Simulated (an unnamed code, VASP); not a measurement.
# Cross-check of ZrSe2 between VASP and the unnamed code, part 2 of 2

One calculation is typed for both programs; each brings its own data sets and cutoff. How far apart do they land? The cell is taken from a series of VASP runs on this material, whose earlier steps may have relaxed, scaled or displaced it; both programs get it as it stands.

VASP 6.6.1 and the unnamed code.

So far: The structure; the unnamed code: band structure, PBE0.

**3. VASP: band structure, PBE0**

Level of this step: PBE0; plane waves and PAW (Zr_sv, Se) (VASP).

The same cell, functional, mesh and smearing now go to VASP, with its own data sets and cutoff.

Lines of VASP's logs that name or quote its potential files are left out.

The run reads the wave functions of an earlier VASP run, which isn't shown here.

Contents of INCAR:

```
SYSTEM = ZrSe2
PREC = Accurate
ENCUT = 350
EDIFF = 1E-06
NELM = 100
ISMEAR = 0
SIGMA = 0.03
LREAL = .FALSE.
ALGO = Normal
LHFCALC = .TRUE.
AEXX = 0.25
GGA = PE
LASPH = .TRUE.
NBANDS = 18
PRECFOCK = Fast
HFRCUT = -1
LORBIT = 11
LWAVE = .FALSE.
LCHARG = .FALSE.
KPAR = 4
```

Contents of POSCAR:

```
ZrSe2
1.0
    3.7660001426      0.0000000000      0.0000000000
   -1.8830000713      3.2614517942      0.0000000000
    0.0000000000      0.0000000000      6.1500000000
Zr Se
1 2
Direct
    0.0000000000      0.0000000000      0.0000000000
    0.3333333333      0.6666666667      0.2441175900
    0.6666666667      0.3333333333      0.7558824100
```

Contents of KPOINTS:

```
Automatic mesh
0
Gamma
5 5 3
0 0 0
```

Contents of KPOINTS_OPT:

```
Line mode
10
Line-mode
Reciprocal
  0.00000000   0.00000000   0.00000000 GAMMA
  0.50000000   0.00000000   0.00000000 M

  0.50000000   0.00000000   0.00000000 M
  0.33333333   0.33333333   0.00000000 K

  0.33333333   0.33333333   0.00000000 K
  0.00000000   0.00000000   0.00000000 GAMMA

  0.00000000   0.00000000   0.00000000 GAMMA
  0.00000000   0.00000000   0.50000000 A

  0.00000000   0.00000000   0.50000000 A
  0.50000000   0.00000000   0.50000000 L

  0.50000000   0.00000000   0.50000000 L
  0.33333333   0.33333333   0.50000000 H

  0.33333333   0.33333333   0.50000000 H
  0.00000000   0.00000000   0.50000000 A

  0.50000000   0.00000000   0.50000000 L
  0.50000000   0.00000000   0.00000000 M

  0.33333333   0.33333333   0.00000000 K
  0.33333333   0.33333333   0.50000000 H
```

Potentials, in the order of the species: Zr_sv and Se (PBE family, release 64).

On the command line:

```bash
$ mpirun -np 4 vasp_std
```

Numbers of over 12 decimals in the logs are rounded to 6 here.

What it wrote:

```text
[banner, memory and clock lines left out]
running    4 mpi-ranks, on    1 nodes
 distrk:  each k-point on    1 cores,    4 groups
 distr:  one band on    1 cores,    1 groups

 POSCAR found type information on POSCAR ZrSe
 POSCAR found :  2 types and       3 ions
 LDA part: xc-table for (Slater+PW92), standard interpolation
 found WAVECAR, reading the header
 POSCAR, INCAR and KPOINTS ok, starting setup
 FFT: planning ... GRIDC
 FFT: planning ... GRID_SOFT
 FFT: planning ... GRID
 HFRCUT set to (new)   11.058928
 reading WAVECAR
 the WAVECAR file was read successfully
 initial charge from wavefunction
 entering main loop
       N       E                     dE             d eps       ncg     rms          rms(c)
DAV:   1    -0.253120671247E+02   -0.25312E+02   -0.17968E+00   440   0.725E+00    0.288E+00
DAV:   2    -0.253024809233E+02    0.95862E-02   -0.83663E-02   446   0.219E+00    0.194E+00
DAV:   3    -0.252960612099E+02    0.64197E-02   -0.48428E-02   472   0.126E+00    0.125E+00
DAV:   4    -0.252977742148E+02   -0.17130E-02   -0.67691E-03   648   0.426E-01    0.739E-01
DAV:   5    -0.252968823938E+02    0.89182E-03   -0.13064E-03   482   0.250E-01    0.400E-01
DAV:   6    -0.252968452580E+02    0.37136E-04   -0.85214E-04   532   0.159E-01    0.192E-01
DAV:   7    -0.252968480680E+02   -0.28100E-05   -0.58677E-05   524   0.497E-02    0.105E-01
DAV:   8    -0.252968347476E+02    0.13320E-04   -0.22746E-05   498   0.316E-02    0.604E-02
DAV:   9    -0.252968359392E+02   -0.11915E-05   -0.94687E-06   562   0.183E-02    0.323E-02
DAV:  10    -0.252968363823E+02   -0.44317E-06   -0.10864E-06   288   0.904E-03
   1 F= -.25296836E+02 E0= -.25296836E+02  d E =-.386073E-36
 Start KPOINTS_OPT (optional k-point list driver)
k-point batch [1-12\90]
       N       E                     dE             ncg
DAV:   1    -0.124400998424E+04   -0.58416E+04      432
DAV:   2    -0.322945571585E+04   -0.19854E+04      556
DAV:   3    -0.339989738276E+04   -0.17044E+03      690
DAV:   4    -0.340429468483E+04   -0.43973E+01      566
DAV:   5    -0.340442815943E+04   -0.13347E+00      672
DAV:   6    -0.340443205065E+04   -0.38912E-02      658
DAV:   7    -0.340443210639E+04   -0.55734E-04      654
DAV:   8    -0.340443210760E+04   -0.12097E-05      464
DAV:   9    -0.340443210764E+04   -0.49617E-07      496
[...]
k-point batch [85-90\90]
       N       E                     dE             ncg
DAV:   1     0.347641485933E+04   -0.52242E+04      216
DAV:   2     0.252806244424E+04   -0.94835E+03      248
DAV:   3     0.245107232904E+04   -0.76990E+02      344
DAV:   4     0.244829219346E+04   -0.27801E+01      302
DAV:   5     0.244821744044E+04   -0.74753E-01      314
DAV:   6     0.244821612831E+04   -0.13121E-02      314
DAV:   7     0.244821609868E+04   -0.29625E-04      314
DAV:   8     0.244821609814E+04   -0.54299E-06      230
```

Hardware: 4 MPI ranks of AMD EPYC 7R43 (Zen 3), shared host.

From OUTCAR (step 3):

```text
ion  position               nearest neighbor table
   1  0.000  0.000  0.000-   2 2.64   3 2.64   3 2.64   2 2.64   3 2.64   2 2.64
   2  0.333  0.667  0.244-   1 2.64   1 2.64   1 2.64
   3  0.667  0.333  0.756-   1 2.64   1 2.64   1 2.64

  LATTYP: Found a hexagonal cell.
 ALAT       =     3.7660001426
 C/A-ratio  =     1.6330323333

 Subroutine GETGRP returns: Found 12 space group operations
 (whereof 12 operations were pure point group operations)

The static configuration has the point symmetry D_3d.

 Found     12 irreducible k-points:

   k-points           NKPTS =     12   k-points in BZ     NKDIM =     75   number of bands    NBANDS=     18

   dimension x,y,z NGX =    24 NGY =   24 NGZ =   40
   dimension x,y,z NGXF=    48 NGYF=   48 NGZF=   80

   ENCUT  =  350.0 eV  25.72 Ry    5.07 a.u.   5.74  5.74  9.38*2*pi/ulx,y,z

   NELECT =      24.0000    total number of electrons

 k-points in reciprocal lattice and weights: Automatic mesh
   0.00000000  0.00000000  0.00000000       0.013
   0.20000000 -0.00000000  0.00000000       0.080
   0.40000000 -0.00000000  0.00000000       0.080
   0.20000000  0.20000000  0.00000000       0.080
   0.40000000  0.20000000  0.00000000       0.080
   0.00000000  0.00000000  0.33333333       0.027
   0.20000000 -0.00000000  0.33333333       0.080
   0.00000000  0.20000000  0.33333333       0.080
   0.40000000 -0.00000000  0.33333333       0.080
   0.00000000  0.40000000  0.33333333       0.080
   0.20000000  0.20000000  0.33333333       0.160
   0.40000000  0.20000000  0.33333333       0.160

  exchange ACFDT corr.  =         0.00000000  see jH, gK, PRB 81, 115126

 average (electrostatic) potential at core
       1 -74.9228       2 -48.9977       3 -48.9977

 E-fermi :   3.8933

 k-point     1 :       0.0000    0.0000    0.0000
  band No.  band energies     occupation
    ...
      8       0.3206      2.00000
      9       0.3206      2.00000
     10       3.5845      2.00000
     11       3.5845      2.00000
     12       3.6327      2.00000
     13       6.1275      0.00000
     14       6.1275      0.00000
     15       6.9314      0.00000
     16       9.8478      0.00000
     17       9.8478      0.00000
    ...

 k-point     2 :       0.2000   -0.0000    0.0000
  band No.  band energies     occupation
    ...
      8      -0.0965      2.00000
      9       0.5396      2.00000
     10       1.2383      2.00000
     11       2.6150      2.00000
     12       3.3738      2.00000
     13       6.1028      0.00000
     14       7.1714      0.00000
     15       7.4609      0.00000
     16       9.3039      0.00000
     17       9.7912      0.00000
    ...

 k-point     3 :       0.4000   -0.0000    0.0000
  band No.  band energies     occupation
    ...
      8      -0.0073      2.00000
      9       0.3278      2.00000
     10       0.6508      2.00000
     11       1.7260      2.00000
     12       2.0557      2.00000
     13       5.7116      0.00000
     14       7.8037      0.00000
     15       8.2351      0.00000
     16      10.1819      0.00000
     17      10.5197      0.00000
    ...

  energy-cutoff  :      350.00
  volume of cell :       75.54
      direct lattice vectors                 reciprocal lattice vectors
     3.766000143  0.000000000  0.000000000     0.265533713  0.153305961  0.000000000
    -1.883000071  3.261451794  0.000000000     0.000000000  0.306611921  0.000000000
     0.000000000  0.000000000  6.150000000     0.000000000  0.000000000  0.162601626

 POSITION                                       TOTAL-FORCE (eV/Angst)
 -----------------------------------------------------------------------------------
      0.00000      0.00000      0.00000         0.000000      0.000000      0.000000
     -0.00000      2.17430      1.50132         0.000000     -0.000000      0.735536
      1.88300      1.08715      4.64868        -0.000000      0.000000     -0.735536
 -----------------------------------------------------------------------------------
    total drift:                               -0.000000     -0.000000     -0.000000

  FREE ENERGIE OF THE ION-ELECTRON SYSTEM (eV)
  ---------------------------------------------------
  free  energy   TOTEN  =       -25.2968363823 eV

  energy  without entropy=      -25.2968363823  energy(sigma->0) =      -25.29683638

 total charge
# of ion       s       p       d       tot
------------------------------------------
    1        2.172   6.029   1.394   9.595
    2        1.470   2.497   0.030   3.997
    3        1.470   2.497   0.030   3.997
--------------------------------------------------
tot          5.112  11.022   1.454  17.589

[... 3 further parts left out ...]
```

The k-mesh is coarse for unscreened exact exchange, which converges slowly with it.

**4. Comparison**

Known differences besides the potentials themselves: exact exchange at q = 0 is treated differently, which shows on coarse meshes; VASP keeps PBE cores, the unnamed code makes them for the functional; the data sets hold 44 valence electrons in the unnamed code (default PAW (the set named soft_2) files) and 24 in VASP; the cutoff is 420 eV in the unnamed code and 350 eV in VASP; VASP takes a coarser grid for exact exchange (PRECFOCK = Fast). Total energies have different zeros and are not compared.

Both answers:

```
                     quantity  unnamed  VASP  difference
gap over the path points (eV)   1.741  1.755      -0.013
```

Forces (eV/Å; atoms numbered as in POSCAR):

| atom | unnamed code x, y, z | VASP x, y, z |
| --- | --- | --- |
| Zr1 | 0.000, 0.000, 0.000 | 0.000, 0.000, 0.000 |
| Se2 | 0.000, 0.000, 0.745 | 0.000, 0.000, 0.736 |
| Se3 | 0.000, 0.000, -0.745 | 0.000, 0.000, -0.736 |

Levels at points of the path, from each program's valence-band top (eV; 4 filled, then empty):

| k (reciprocal lattice) | unnamed code | VASP |
| --- | --- | --- |
| 0.000 0.000 0.000 | -3.34 -0.05 -0.05 -0.02 2.45 2.45 3.25 | -3.34 -0.07 -0.07 -0.02 2.47 2.47 3.27 |
| 0.444 0.000 0.000 | -3.15 -3.02 -2.24 -1.61 2.00 4.20 4.60 | -3.14 -3.02 -2.23 -1.61 2.01 4.20 4.61 |
| 0.389 0.222 0.000 | -3.39 -2.79 -2.75 -2.05 3.07 4.23 4.31 | -3.38 -2.78 -2.74 -2.04 3.08 4.23 4.31 |
| 0.185 0.185 0.000 | -3.87 -2.90 -2.29 -0.98 2.82 3.71 4.49 | -3.86 -2.89 -2.28 -0.98 2.83 3.71 4.50 |
| 0.037 0.037 0.000 | -3.31 -0.45 -0.23 0.00 2.57 2.61 3.31 | -3.31 -0.45 -0.24 0.00 2.58 2.62 3.33 |
| 0.000 0.000 0.111 | -3.33 -0.29 -0.07 -0.07 2.45 2.45 3.35 | -3.33 -0.29 -0.09 -0.09 2.47 2.47 3.37 |
| 0.000 0.000 0.500 | -3.29 -2.27 -0.22 -0.22 2.42 2.42 3.70 | -3.29 -2.26 -0.23 -0.23 2.44 2.44 3.72 |
| 0.444 0.000 0.500 | -3.18 -2.82 -1.32 -1.17 1.78 4.20 4.55 | -3.18 -2.81 -1.33 -1.17 1.79 4.20 4.56 |
| 0.500 0.000 0.500 | -3.20 -2.90 -1.31 -1.13 1.74 4.21 4.59 | -3.19 -2.90 -1.31 -1.13 1.75 4.21 4.59 |
| 0.389 0.222 0.500 | -3.29 -2.93 -2.40 -1.83 2.86 4.07 4.17 | -3.28 -2.92 -2.39 -1.82 2.87 4.08 4.17 |

The forces differ by 4.6 meV/Å r.m.s., which is 1.3 % of the r.m.s. force of 0.35 eV/Å (both taken over all components). Among the levels compared at these points, filled levels agree within 19 meV and empty ones within 24 meV.

**5. Results**

| Item | Value |
| --- | --- |
| difference in gap over the path points (band structure, PBE0) | -0.013 eV |

What this shows: The difference in gap over the path points is -0.013 eV (band structure, PBE0), within the 0.08 eV picked in this series as the mark of a large difference. Such differences can come from data sets, numerical settings and the points named under the comparisons, not from the functional's error against experiment.

[Lines on the potential files, build, host, timing and source positions are cut from VASP's logs without a mark.]

[Logs are printed without paths, hosts, clocks, repeated set-up lines and the standing remarks that a program may print on its own settings, such as how far it seeks lower states.]

[Hosts, paths, dates, database ids (printed as entryN), source tags and the programs' standing remarks are cut or masked in the printed files.]
